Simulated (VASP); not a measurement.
# TiIN (Pmmn) in VASP: a series of runs

Aim: see how the results for TiIN move with the level of theory and the settings. Levels: LDA, BLYP+D3(BJ), PBEsol. Tasks: single point, relaxation of cell and atoms.

Program: VASP 6.6.1. These are calculated values, not measurements. Logs are shortened: lines on timing, memory, paths and dates and some standing lists are left out, and cuts for length are marked.

## (1) The cell of the first run

Symmetry: Pmmn, No. 59, orthorhombic system. The conventional cell has a = 3.461 Å, b = 3.907 Å, c = 8.752 Å, α = 90.00°, β = 90.00°, γ = 90.00°. Ti (site symmetry mm2) has 4 N at 1.98 to 1.99 Å within 2.6 Å. I (site symmetry mm2) has 2 Ti at 2.78 Å and 5 N at 3.17 to 3.62 Å and 2 I at 3.46 Å within 3.7 Å. N (site symmetry mm2) has 4 Ti at 1.98 to 1.99 Å and 4 N at 2.69 Å within 2.7 Å.

## (2) Single point, LDA

INCAR reads:

```
PREC = Accurate
ENCUT = 520
EDIFF = 1E-6
ISMEAR = -1
SIGMA = 0.01
LREAL = False
LASPH = True
NELM = 100
ALGO = Normal
ISIF = 2
LWAVE = False
LCHARG = False
GGA = CA
NBANDS = 33
```

KPOINTS reads:

```
regular mesh
0
Gamma
  6 6 2
```

POSCAR reads:

```
TiIN
1.0
    3.4611658513      0.0000000000      0.0000000000
    0.0000000000      3.9069439340      0.0000000000
    0.0000000000      0.0000000000      8.7518685123
Ti I N
2 2 2
Direct
    0.0000000000      0.5000000000      0.0759323211
    0.5000000000      0.0000000000      0.9240676789
    0.5000000000      0.5000000000      0.3243231011
    0.0000000000      0.0000000000      0.6756768989
    0.5000000000      0.5000000000      0.9625565743
    0.0000000000      0.0000000000      0.0374434257
```

Potentials or basis: VASP PAW LDA potentials, release 64 (Ti_sv, I, N).

Run with:

```
$ cat potpaw_LDA.64/Ti_sv/POTCAR potpaw_LDA.64/I/POTCAR potpaw_LDA.64/N/POTCAR > POTCAR
$ mpirun -np 1 vasp_std > vasp.out
```

OUTCAR:

```text
PREC = Accurate
   ENCUT = 520
   EDIFF = 1E-6
   ISMEAR = -1
   LREAL = False
   LASPH = True
   NELM = 100
   ISIF = 2
   GGA = CA

 ion  position               nearest neighbor table
   1  0.000  0.500  0.076-   6 1.98   6 1.98   5 1.99   5 1.99   3 2.78   3 2.78
   2  0.500  0.000  0.924-   5 1.98   5 1.98   6 1.99   6 1.99   4 2.78   4 2.78
   3  0.500  0.500  0.324-   1 2.78   1 2.78
   4  0.000  0.000  0.676-   2 2.78   2 2.78
   5  0.500  0.500  0.963-   2 1.98   2 1.98   1 1.99   1 1.99
   6  0.000  0.000  0.037-   1 1.98   1 1.98   2 1.99   2 1.99

  LATTYP: Found a simple orthorhombic cell.
 ALAT       =     3.4611658513
 B/A-ratio  =     1.1287941988
 C/A-ratio  =     2.5285897551

  Lattice vectors:

 A1 = (   3.4611658513,   0.0000000000,   0.0000000000)
 A2 = (   0.0000000000,   3.9069439340,   0.0000000000)
 A3 = (   0.0000000000,   0.0000000000,   8.7518685123)

Analysis of symmetry for initial positions (statically):
=====================================================================
 Subroutine PRICEL returns:
 Original cell was already a primitive cell.

 Routine SETGRP: Setting up the symmetry group for a
 simple orthorhombic supercell.

 Subroutine GETGRP returns: Found  8 space group operations
 (whereof  4 operations were pure point group operations)
 out of a pool of  8 trial point group operations.

The static configuration has the point symmetry C_2v.
 The point group associated with its full space group is D_2h.

Analysis of symmetry for dynamics (positions and initial velocities):
=====================================================================
 Subroutine PRICEL returns:
 Original cell was already a primitive cell.

 Routine SETGRP: Setting up the symmetry group for a
 simple orthorhombic supercell.

 Subroutine GETGRP returns: Found  8 space group operations
 (whereof  4 operations were pure point group operations)
 out of a pool of  8 trial point group operations.

The dynamic configuration has the point symmetry C_2v.
 The point group associated with its full space group is D_2h.

 Subroutine INISYM returns: Found  8 space group operations
 (whereof  4 operations are pure point group operations),
 and found     1 'primitive' translations

----------------------------------------------------------------------------------------

                                     Primitive cell

  volume of cell :     118.3479

  direct lattice vectors                    reciprocal lattice vectors
     3.461165851  0.000000000  0.000000000     0.288919989  0.000000000  0.000000000
     0.000000000  3.906943934  0.000000000     0.000000000  0.255954530  0.000000000
     0.000000000  0.000000000  8.751868512     0.000000000  0.000000000  0.114261314

  length of vectors
     3.461165851  3.906943934  8.751868512     0.288919989  0.255954530  0.114261314

  position of ions in fractional coordinates (direct lattice)
     0.000000000  0.500000000  0.075932321
     0.500000000  0.000000000  0.924067679
     0.500000000  0.500000000  0.324323101
     0.000000000  0.000000000  0.675676899
     0.500000000  0.500000000  0.962556574
     0.000000000  0.000000000  0.037443426

  ion indices of the primitive-cell ions
   primitive index   ion index
                 1           1
                 2           2
                 3           3
                 4           4
                 5           5
                 6           6

----------------------------------------------------------------------------------------

 KPOINTS: regular mesh

Automatic generation of k-mesh.
 Grid dimensions read from file:
 generate k-points for:    6    6    2

 Generating k-lattice:

  Cartesian coordinates                     Fractional coordinates (reciprocal lattice)
     0.048153332  0.000000000  0.000000000     0.166666667  0.000000000  0.000000000
     0.000000000  0.042659088  0.000000000     0.000000000  0.166666667  0.000000000
     0.000000000  0.000000000  0.057130657     0.000000000  0.000000000  0.500000000

  Length of vectors
     0.048153332  0.042659088  0.057130657

  Shift w.r.t. Gamma in fractional coordinates (k-lattice)
     0.000000000  0.000000000  0.000000000

 Subroutine IBZKPT returns following result:
 ===========================================

 Found     32 irreducible k-points:

 Following reciprocal coordinates:
            Coordinates               Weight
  0.000000  0.000000  0.000000      1.000000
  0.166667  0.000000  0.000000      2.000000
  0.333333  0.000000  0.000000      2.000000
  0.500000  0.000000  0.000000      1.000000
  0.000000  0.166667  0.000000      2.000000
  0.166667  0.166667  0.000000      4.000000
[... 16 lines left out ...]
  0.333333  0.166667  0.500000      4.000000
  0.500000  0.166667  0.500000      2.000000
 [... further k-points ...]
   k-points           NKPTS =     32   k-points in BZ     NKDIM =     32   number of bands    NBANDS=     33
   number of dos      NEDOS =    301   number of ions     NIONS =      6
   total plane-waves  NPLWV =  58800
   dimension x,y,z NGX =    28 NGY =   30 NGZ =   70
   dimension x,y,z NGXF=    56 NGYF=   60 NGZF=  140
   ions per type =               2   2   2
   NGX,Y,Z   is equivalent  to a cutoff of  13.45, 12.77, 13.30 a.u.
   NGXF,Y,Z  is equivalent  to a cutoff of  26.90, 25.53, 26.59 a.u.
 SYSTEM =  unknown system
   PREC   = accura    normal or accurate (medium, high low for compatibility)
   ISTART =      0    job   : 0-new  1-cont  2-samecut
   ICHARG =      2    charge: 1-file 2-atom 10-const
   ISPIN  =      1    spin polarized calculation?
   LNONCOLLINEAR =      F non collinear calculations
   LSORBIT =      F    spin-orbit coupling
   LASPH  =      T    aspherical Exc in radial PAW
   ENCUT  =  520.0 eV  38.22 Ry    6.18 a.u.   6.44  7.26 16.27*2*pi/ulx,y,z
   NELM   =    100;   NELMIN=  2; NELMDL= -5     # of ELM steps
   EDIFF  = 0.1E-05   stopping-criterion for ELM
   LREAL  =      F    real-space projection
   EDIFFG = 0.1E-04   stopping-criterion for IOM
   NSW    =      0    number of steps for IOM
   IBRION =     -1    ionic relax: 0-MD 1-quasi-New 2-CG
   NFREE  =      0    steps in history (QN), initial steepest desc. (CG)
   ISIF   =      2    stress and relaxation
   ISYM   =      2    0-nonsym 1-usesym 2-fastsym
   POTIM  = 0.5000    time-step for ionic-motion
   TEBEG  =    0.0;   TEEND  =   0.0 temperature during run
   PSTRESS=    0.0 pullay stress
   NELECT =      48.0000    total number of electrons
   NUPDOWN=      -1.0000    fix difference up-down
   EMIN   =  10.00;   EMAX   =-10.00  energy-range for DOS
   EFERMI =   0.00;   METHOD = LEGACY
   ISMEAR =    -1;   SIGMA  =   0.01  broadening in eV -4-tet -1-fermi 0-gaus
   EFERMI_NEDOS =   21; number of points for ismear=-14 and -15
   IALGO  =     38    algorithm
   IMIX   =      4    mixing-type and parameters
     AMIX     =   0.40;   BMIX     =  1.00
     AMIX_MAG =   1.60;   BMIX_MAG =  1.00
  volume/ion in A,a.u.               =      19.72       133.11
  Fermi-wavevector in a.u.,A,eV,Ry     =   1.211812  2.289992 19.979985  1.468487
  Thomas-Fermi vector in A             =   2.347315
   LORBIT       =      0    0 simple, 1 ext, 2 COOP (PROOUT), +10 PAW based schemes
   GGA     = CA    functional components
   LHFCALC =     F    Hartree Fock is set to
   AEXX    =    0.0000 exact exchange contribution
   IVDW    =     0    specifies the selected vdW correction
   LEPSILON=     F    determine dielectric tensor
   LRPA    =     F    only Hartree local field effects (RPA)
 non-spin polarized calculation
  energy-cutoff  :      520.00
  volume of cell :      118.35
 maximum number of plane-waves:      3216
 NGX is ok and might be reduce to    28
   NGX = 13   NGY = 15   NGZ = 33

 number of electron      47.9999997 magnetization

 Free energy of the ion-electron system (eV)
  ---------------------------------------------------
  ext. energy  EPLUGINS =         0.00000000
  ---------------------------------------------------
  free energy    TOTEN  =       -46.97814725 eV

  energy without entropy =      -46.97797879  energy(sigma->0) =      -46.97806302

 E-fermi :   5.4870     XC(G=0): -10.2397

 val. band max:        5.4537783830   @ k =   0.0000   0.3333   0.0000
 cond. band min:       5.5121777803   @ k =   0.0000   0.0000   0.5000
 fundamental gap:      0.0583993972
 Fermi energy:         5.4869677917

 k-point     1 :       0.0000    0.0000    0.0000
  band No.  band energies     occupation
      1     -51.1238      2.00000
      2     -51.0294      2.00000
      3     -27.9033      2.00000
      4     -27.8781      2.00000
      5     -27.7889      2.00000
      6     -27.7561      2.00000
[... 25 lines left out ...]
     32       9.6853      0.00000
     33      10.0722      0.00000

 k-point     2 :       0.1667    0.0000    0.0000
  band No.  band energies     occupation
      1     -51.1159      2.00000
      2     -51.0340      2.00000
      3     -27.8842      2.00000
      4     -27.8806      2.00000
      5     -27.8432      2.00000
      6     -27.7206      2.00000
[... 25 lines left out ...]
     32       9.2053      0.00000
     33       9.9809      0.00000

 k-point     3 :       0.3333    0.0000    0.0000
  band No.  band energies     occupation
      1     -51.0953      2.00000
      2     -51.0480      2.00000
      3     -27.9058      2.00000
      4     -27.9047      2.00000
      5     -27.8195      2.00000
      6     -27.6914      2.00000
[... 25 lines left out ...]
     32       9.0129      0.00000
     33       9.7848      0.00000

 k-point     4 :       0.5000    0.0000    0.0000
  band No.  band energies     occupation
      1     -51.0700      2.00000
      2     -51.0700      2.00000
      3     -27.9258      2.00000
      4     -27.9258      2.00000
      5     -27.7389      2.00000
      6     -27.7389      2.00000
[... 673 lines left out ...]
     32       9.2831      0.00000
     33      10.5501      0.00000

 k-point    23 :       0.3333    0.1667    0.5000
  band No.  band energies     occupation
      1     -51.0918      2.00000
      2     -51.0509      2.00000
      3     -27.9236      2.00000
      4     -27.9225      2.00000
      5     -27.8359      2.00000
      6     -27.7125      2.00000
[... 25 lines left out ...]
     32       8.7240      0.00000
     33      10.3592      0.00000

 k-point    24 :       0.5000    0.1667    0.5000
  band No.  band energies     occupation
      1     -51.0697      2.00000
      2     -51.0697      2.00000
      3     -27.9437      2.00000
      4     -27.9437      2.00000
      5     -27.7753      2.00000
      6     -27.7753      2.00000
[... 25 lines left out ...]
     32       8.5960      0.00000
     33      10.0471      0.00000

 [... further k-points ...]

------------------------ aborting loop because EDIFF is reached ----------------------------------------

  FORCE on cell =-STRESS in cart. coord.  units (eV):
  Direction    XX          YY          ZZ          XY          YZ          ZX
  --------------------------------------------------------------------------------------
  -------------------------------------------------------------------------------------
  Total        0.2694037      0.3284628      0.0891886      0.0000000      0.0000000      0.0000000
  in kB        3.6471518      4.4466847      1.2074227      0.0000000      0.0000000      0.0000000
  external PRESSURE =       3.1004197 kB  Pullay stress =       0.0000000 kB

 VOLUME and BASIS-vectors are now :
 -----------------------------------------------------------------------------
  energy-cutoff  :      520.00
  volume of cell :      118.35
      direct lattice vectors                 reciprocal lattice vectors
     3.461165851  0.000000000  0.000000000     0.288919989  0.000000000  0.000000000
     0.000000000  3.906943934  0.000000000     0.000000000  0.255954530  0.000000000
     0.000000000  0.000000000  8.751868512     0.000000000  0.000000000  0.114261314

 POSITION                                       TOTAL-FORCE (eV/Angst)
 -----------------------------------------------------------------------------------
      0.00000      1.95347      0.66455         0.000000      0.000000      0.056535
      1.73058      0.00000      8.08732         0.000000      0.000000     -0.056535
      1.73058      1.95347      2.83843         0.000000      0.000000      0.009446
      0.00000      0.00000      5.91344         0.000000      0.000000     -0.009446
      1.73058      1.95347      8.42417         0.000000      0.000000     -0.033725
      0.00000      0.00000      0.32770         0.000000      0.000000      0.033725
 -----------------------------------------------------------------------------------
    total drift:                                0.000000     -0.000000      0.000000

  FREE ENERGIE OF THE ION-ELECTRON SYSTEM (eV)
  ---------------------------------------------------
  free  energy   TOTEN  =       -46.9781472492 eV

  energy  without entropy=      -46.9779787920  energy(sigma->0) =      -46.97806302
```

It took 62 s on 1 thread of Intel Xeon 6975P-C (Granite Rapids), shared host; peak memory 0.27 GiB.

Results:

```yaml
Free_energy: -46.9781 eV
Pressure: 0.3 GPa
Largest_force: 0.057 eV/Å
Band_gap_on_the_k_mesh: 0.06 eV (least direct gap 0.12 eV)
```

Forces on the atoms (eV/Å):
```
Ti   0.000  0.000  0.057
Ti   0.000  0.000 -0.057
I    0.000  0.000  0.009
I    0.000  0.000 -0.009
N    0.000  0.000 -0.034
N    0.000  0.000  0.034
```

Levels at points of the mesh, in eV from the valence-band top:
```tsv
k point	band 20	band 21	band 22	band 23	band 24	band 25	band 26	band 27	band 28	band 29
(0.00, 0.00, 0.00)	-1.31	-1.09	-0.42	-0.41	-0.06	0.38	1.84	1.98	2.39	2.51
(0.50, 0.00, 0.00)	-2.36	-1.62	-1.62	-0.15	-0.15	1.65	1.65	1.71	1.71	2.46
(0.00, 0.50, 0.00)	-2.66	-2.32	-2.32	-0.04	-0.04	1.50	1.50	2.28	2.28	3.20
(0.50, 0.50, 0.00)	-3.32	-2.14	-2.14	-1.97	-1.97	1.21	1.21	2.39	2.39	2.97
(0.00, 0.00, 0.50)	-1.47	-0.88	-0.42	-0.15	-0.06	0.06	1.62	2.09	2.39	2.51
(0.50, 0.00, 0.50)	-2.57	-1.45	-1.45	-0.15	-0.15	1.37	1.37	1.72	1.72	2.46
(0.00, 0.50, 0.50)	-3.59	-1.47	-1.47	-0.04	-0.04	1.54	1.54	2.28	2.28	2.92
(0.50, 0.50, 0.50)	-3.25	-2.08	-2.08	-2.04	-2.04	1.34	1.34	2.34	2.34	3.05
```

Caveat: semilocal functionals underestimate gaps, and a narrow one can read as zero; spin-orbit coupling is left out, which moves the levels of the heavy elements.

## (3) Single point, BLYP+D3(BJ)

This run uses another cell than the first one, of 20.20 Å³/atom.

INCAR reads:

```
AGGAC    = 1.0          
AGGAX    = 1.0          
ALDAC    = 0.0          
ALDAX    = 1.0          
ALGO     = Normal         # electronic algorithm
EDIFF    = 1E-6           # SCF threshold, eV
ENCUT    = 520            # plane-wave cutoff, eV
GGA      = B5             # functional
ISIF     = 2              # what is computed and relaxed
ISMEAR   = -1             # smearing method
IVDW     = 12             # dispersion correction
LASPH    = T              # aspherical terms in the spheres
LCHARG   = T              # write CHGCAR
LELF     = T              # ELF
LREAL    = F              # projectors in reciprocal space
LVHAR    = T            
LWAVE    = F              # write WAVECAR
NBANDS   = 33             # bands
NELM     = 100            # most SCF steps
PREC     = Accurate       # precision mode
SIGMA    = 0.01           # smearing width, eV
VDW_A1   = 0.4298       
VDW_A2   = 4.2359       
VDW_S6   = 1.0          
VDW_S8   = 2.6996
```

KPOINTS reads:

```
k-points
0
Gamma
  6 6 2
```

POSCAR reads:

```
TiIN
1.0
    3.5189541705      0.0000000000      0.0000000000
    0.0000000000      3.9263831834      0.0000000000
    0.0000000000      0.0000000000      8.7739744657
Ti I N
2 2 2
Direct
    0.0000000000      0.5000000000      0.0797892239
    0.5000000000      0.0000000000      0.9202107761
    0.5000000000      0.5000000000      0.3297336904
    0.0000000000      0.0000000000      0.6702663096
    0.5000000000      0.5000000000      0.9624152822
    0.0000000000      0.0000000000      0.0375847178
```

Potentials or basis: VASP PAW PBE potentials, release 64 (Ti_sv, I, N).

Run with:

```
$ cat potpaw_PBE.64/Ti_sv/POTCAR potpaw_PBE.64/I/POTCAR potpaw_PBE.64/N/POTCAR > POTCAR
$ mpirun -np 1 vasp_std > vasp.out
```

It took 88 s on 1 thread of Intel Xeon 6975P-C (Granite Rapids), shared host; peak memory 0.31 GiB.

It converged, with:

| Item | Value |
| --- | --- |
| Free energy | -43.5769 eV |
| Pressure | 0.3 GPa |
| Largest force | 0.038 eV/Å |
| Band gap on the k mesh | zero (filled and empty bands touch) |
| Dispersion energy per atom | -0.784 eV |

Forces in eV/Å, atoms in the order of the input:
```
Ti   0.000  0.000  0.038
Ti   0.000  0.000 -0.038
I    0.000  0.000  0.013
I    0.000  0.000 -0.013
N    0.000  0.000 -0.021
N    0.000  0.000  0.021
```

Stress tensor (GPa, compression positive):
```
0.36 0.00 0.00
0.00 0.45 0.00
0.00 0.00 0.19
```

Levels at points of the mesh, in eV from the Fermi level:
```csv
k point,band 22,band 23,band 24,band 25,band 26,band 27
"(0.00, 0.00, 0.00)",-0.68,-0.59,0.00,0.14,1.64,1.76
"(0.50, 0.00, 0.00)",-1.69,-0.31,-0.31,1.44,1.44,1.67
"(0.00, 0.50, 0.00)",-2.28,-0.29,-0.29,1.22,1.22,2.01
"(0.50, 0.50, 0.00)",-2.19,-2.06,-2.06,1.06,1.06,2.05
"(0.00, 0.00, 0.50)",-0.63,-0.37,-0.22,0.00,1.57,1.72
"(0.50, 0.00, 0.50)",-1.55,-0.31,-0.31,1.21,1.21,1.66
"(0.00, 0.50, 0.50)",-1.47,-0.29,-0.29,1.26,1.26,2.00
"(0.50, 0.50, 0.50)",-2.16,-2.08,-2.08,1.17,1.17,1.99
```

Caveat: the PAW data sets were made with another functional, which shifts forces and pressure a little; spin-orbit coupling is left out, which moves the levels of the heavy elements.

(Part 1 of 2 ends here.)
